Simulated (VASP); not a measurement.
# Ba2YRuO6 (Fm-3m) in VASP: notebook, part 2 of 2

VASP 6.6.1. Earlier steps stand in the parts before.

## 3. Single point, PBEsol

Contents of INCAR:

```
SYSTEM = Ba2YRuO6
PREC     = Accurate       ! precision mode
ENCUT    = 520            ! plane-wave cutoff, eV
EDIFF    = 1E-6           ! SCF threshold, eV
ISMEAR   = -1             ! smearing method
SIGMA    = 0.15           ! smearing width, eV
LREAL    = .False.        ! projectors in reciprocal space
LASPH    = .True.         ! aspherical terms in the spheres
NELM     = 60             ! most SCF steps
ALGO     = Normal         ! electronic algorithm
ISIF     = 2              ! what is computed and relaxed
LWAVE    = .False.        ! write WAVECAR
LCHARG   = .True.         ! write CHGCAR
GGA      = PS             ! functional
LELF     = .True.         ! ELF
LVHAR    = .True.       
NBANDS   = 52             ! bands
```

Contents of KPOINTS:

```
Automatic mesh
0
Gamma
  5 5 5
  0 0 0
```

Contents of POSCAR:

```
Ba2YRuO6
1.0
    0.0000000000      4.1695000000      4.1695000000
    4.1695000000      0.0000000000      4.1695000000
    4.1695000000      4.1695000000      0.0000000000
Ba Y Ru O
2 1 1 6
Direct
    0.2500000000      0.2500000000      0.2500000000
    0.7500000000      0.7500000000      0.7500000000
    0.0000000000      0.0000000000      0.0000000000
    0.5000000000      0.5000000000      0.5000000000
    0.7343000000      0.2657000000      0.2657000000
    0.2657000000      0.7343000000      0.2657000000
    0.2657000000      0.7343000000      0.7343000000
    0.7343000000      0.2657000000      0.7343000000
    0.2657000000      0.2657000000      0.7343000000
    0.7343000000      0.7343000000      0.2657000000
```

Potentials or basis: VASP PAW PBE potentials, release 64 (Ba_sv, Y_sv, Ru_pv, O).

Started as:

```sh
$ cat potpaw_PBE.64/Ba_sv/POTCAR potpaw_PBE.64/Y_sv/POTCAR potpaw_PBE.64/Ru_pv/POTCAR potpaw_PBE.64/O/POTCAR > POTCAR
$ mpirun -np 1 vasp_std > vasp.out
```

OUTCAR:

```text
SYSTEM = Ba2YRuO6
   PREC = Accurate
   ENCUT = 520
   EDIFF = 1E-6
   ISMEAR = -1
   LREAL = .False.
   LASPH = .True.
   NELM = 60
   ISIF = 2
   GGA = PS

 ion  position               nearest neighbor table
   1  0.250  0.250  0.250-   5 2.95   6 2.95   9 2.95   7 2.95   8 2.95   9 2.95   6 2.95   7 2.95
                            10 2.95   5 2.95   8 2.95  10 2.95   3 3.61   4 3.61   3 3.61   3 3.61
   2  0.750  0.750  0.750-   6 2.95   7 2.95   9 2.95   5 2.95   8 2.95   9 2.95   5 2.95   6 2.95
                            10 2.95   7 2.95   8 2.95  10 2.95   4 3.61   3 3.61   4 3.61   4 3.61
   3  0.000  0.000  0.000-   5 2.22   6 2.22   7 2.22   8 2.22   9 2.22  10 2.22   1 3.61   2 3.61
                             2 3.61   2 3.61   2 3.61   1 3.61   1 3.61   1 3.61
   4  0.500  0.500  0.500-   5 1.95   6 1.95   7 1.95   8 1.95   9 1.95  10 1.95   1 3.61   2 3.61
                             1 3.61   1 3.61   1 3.61   2 3.61   2 3.61   2 3.61
   5  0.734  0.266  0.266-   4 1.95   3 2.22   1 2.95   1 2.95   2 2.95   2 2.95
   6  0.266  0.734  0.266-   4 1.95   3 2.22   1 2.95   1 2.95   2 2.95   2 2.95
   7  0.266  0.734  0.734-   4 1.95   3 2.22   2 2.95   1 2.95   1 2.95   2 2.95
   8  0.734  0.266  0.734-   4 1.95   3 2.22   2 2.95   1 2.95   1 2.95   2 2.95
   9  0.266  0.266  0.734-   4 1.95   3 2.22   1 2.95   1 2.95   2 2.95   2 2.95
  10  0.734  0.734  0.266-   4 1.95   3 2.22   2 2.95   1 2.95   1 2.95   2 2.95

  LATTYP: Found a face centered cubic cell.
 ALAT       =     8.3390000000

  Lattice vectors:

 A1 = (   0.0000000000,   4.1695000000,   4.1695000000)
 A2 = (   4.1695000000,   0.0000000000,   4.1695000000)
 A3 = (   4.1695000000,   4.1695000000,   0.0000000000)

Analysis of symmetry for initial positions (statically):
=====================================================================
 Subroutine PRICEL returns:
 Original cell was already a primitive cell.

 Routine SETGRP: Setting up the symmetry group for a
 face centered cubic supercell.

 Subroutine GETGRP returns: Found 48 space group operations
 (whereof 48 operations were pure point group operations)
 out of a pool of 48 trial point group operations.

The static configuration has the point symmetry O_h .

[... 143 lines left out ...]
   LRPA    =     F    only Hartree local field effects (RPA)
 non-spin polarized calculation
  energy-cutoff  :      520.00
  volume of cell :      144.97
 maximum number of plane-waves:      3912
 NGX is ok and might be reduce to    48
   NGX = 21   NGY = 21   NGZ = 21

 number of electron      80.9999981 magnetization

 Free energy of the ion-electron system (eV)
  ---------------------------------------------------
  ext. energy  EPLUGINS =         0.00000000
  ---------------------------------------------------
  free energy    TOTEN  =       -77.74387292 eV

  energy without entropy =      -77.30425467  energy(sigma->0) =      -77.52406380

 E-fermi :   4.0844     XC(G=0): -11.0927

 val. band max:        4.0631785397   @ k =   0.2000   0.2000   0.0000
 cond. band min:       4.0983558709   @ k =  -0.2000   0.2000   0.0000
 fundamental gap:      0.0351773312
 Fermi energy:         4.0843660044

 k-point     1 :       0.0000    0.0000    0.0000
  band No.  band energies     occupation
      1     -40.1111      2.00000
      2     -40.1111      2.00000
      3     -40.1111      2.00000
      4     -36.5985      2.00000
      5     -22.4739      2.00000
      6     -22.3298      2.00000
[... 539 lines left out ...]
     51      10.0996      0.00000
     52      10.5165      0.00000

------------------------ aborting loop because EDIFF is reached ----------------------------------------

  FORCE on cell =-STRESS in cart. coord.  units (eV):
  Direction    XX          YY          ZZ          XY          YZ          ZX
  --------------------------------------------------------------------------------------
  -------------------------------------------------------------------------------------
  Total       -1.9119051     -1.9119051     -1.9119051     -0.0000000      0.0000000     -0.0000000
  in kB      -21.1297805    -21.1297805    -21.1297805     -0.0000000      0.0000000     -0.0000000
  external PRESSURE =     -21.1297805 kB  Pullay stress =       0.0000000 kB

 VOLUME and BASIS-vectors are now :
 -----------------------------------------------------------------------------
  energy-cutoff  :      520.00
  volume of cell :      144.97
      direct lattice vectors                 reciprocal lattice vectors
     0.000000000  4.169500000  4.169500000    -0.119918455  0.119918455  0.119918455
     4.169500000  0.000000000  4.169500000     0.119918455 -0.119918455  0.119918455
     4.169500000  4.169500000  0.000000000     0.119918455  0.119918455 -0.119918455

 POSITION                                       TOTAL-FORCE (eV/Angst)
 -----------------------------------------------------------------------------------
      2.08475      2.08475      2.08475         0.000000     -0.000000     -0.000000
      6.25425      6.25425      6.25425         0.000000     -0.000000     -0.000000
      0.00000      0.00000      0.00000         0.000000     -0.000000     -0.000000
      4.16950      4.16950      4.16950         0.000000     -0.000000     -0.000000
      2.21567      4.16950      4.16950         0.011247     -0.000000     -0.000000
      4.16950      2.21567      4.16950         0.000000      0.011247     -0.000000
      6.12333      4.16950      4.16950        -0.011247     -0.000000     -0.000000
      4.16950      6.12333      4.16950         0.000000     -0.011247     -0.000000
      4.16950      4.16950      2.21567         0.000000     -0.000000      0.011247
      4.16950      4.16950      6.12333         0.000000     -0.000000     -0.011247
 -----------------------------------------------------------------------------------
    total drift:                               -0.000000     -0.000000     -0.000000

  FREE ENERGIE OF THE ION-ELECTRON SYSTEM (eV)
  ---------------------------------------------------
  free  energy   TOTEN  =       -77.7438729223 eV

  energy  without entropy=      -77.3042546738  energy(sigma->0) =      -77.52406380
```

stdout:

```text
POSCAR found type information on POSCAR BaY RuO
 POSCAR found :  4 types and      10 ions
 scaLAPACK will be used
 -----------------------------------------------------------------------------
|                                                                             |
|                                                                             |
|     You enforced a specific xc type in the INCAR file but a different       |
|     I HOPE YOU KNOW WHAT YOU ARE DOING!                                     |
|                                                                             |
 -----------------------------------------------------------------------------

 LDA part: xc-table for (Slater+PW92), standard interpolation
 POSCAR, INCAR and KPOINTS ok, starting setup
 FFT: planning ... GRIDC
 FFT: planning ... GRID_SOFT
 FFT: planning ... GRID
 WAVECAR not read
 entering main loop
```

Wall time 96 s (1 thread of Intel Xeon Platinum 8488C (Sapphire Rapids), shared host); peak memory 0.38 GiB.

Results:

```yaml
Free_energy: -77.7439 eV
Pressure: -2.1 GPa
Largest_force: 0.011 eV/Å
Band_gap_on_the_k_mesh: zero (an odd number of electrons rules out a gap without spin polarisation)
```

Forces in eV/Å, atoms in the order of the input:
```
Ba   0.000  0.000  0.000
Ba   0.000  0.000  0.000
Y    0.000  0.000  0.000
Ru   0.000  0.000  0.000
O    0.011  0.000  0.000
O    0.000  0.011  0.000
O   -0.011  0.000  0.000
O    0.000 -0.011  0.000
O    0.000  0.000  0.011
O    0.000  0.000 -0.011
```

Caveat: the PAW data sets were made with another functional, which shifts forces and pressure a little; spin-orbit coupling is left out, which moves the levels of the heavy elements; an odd number of electrons without spin polarisation forces a metal; a magnetic or distorted state may lie lower.
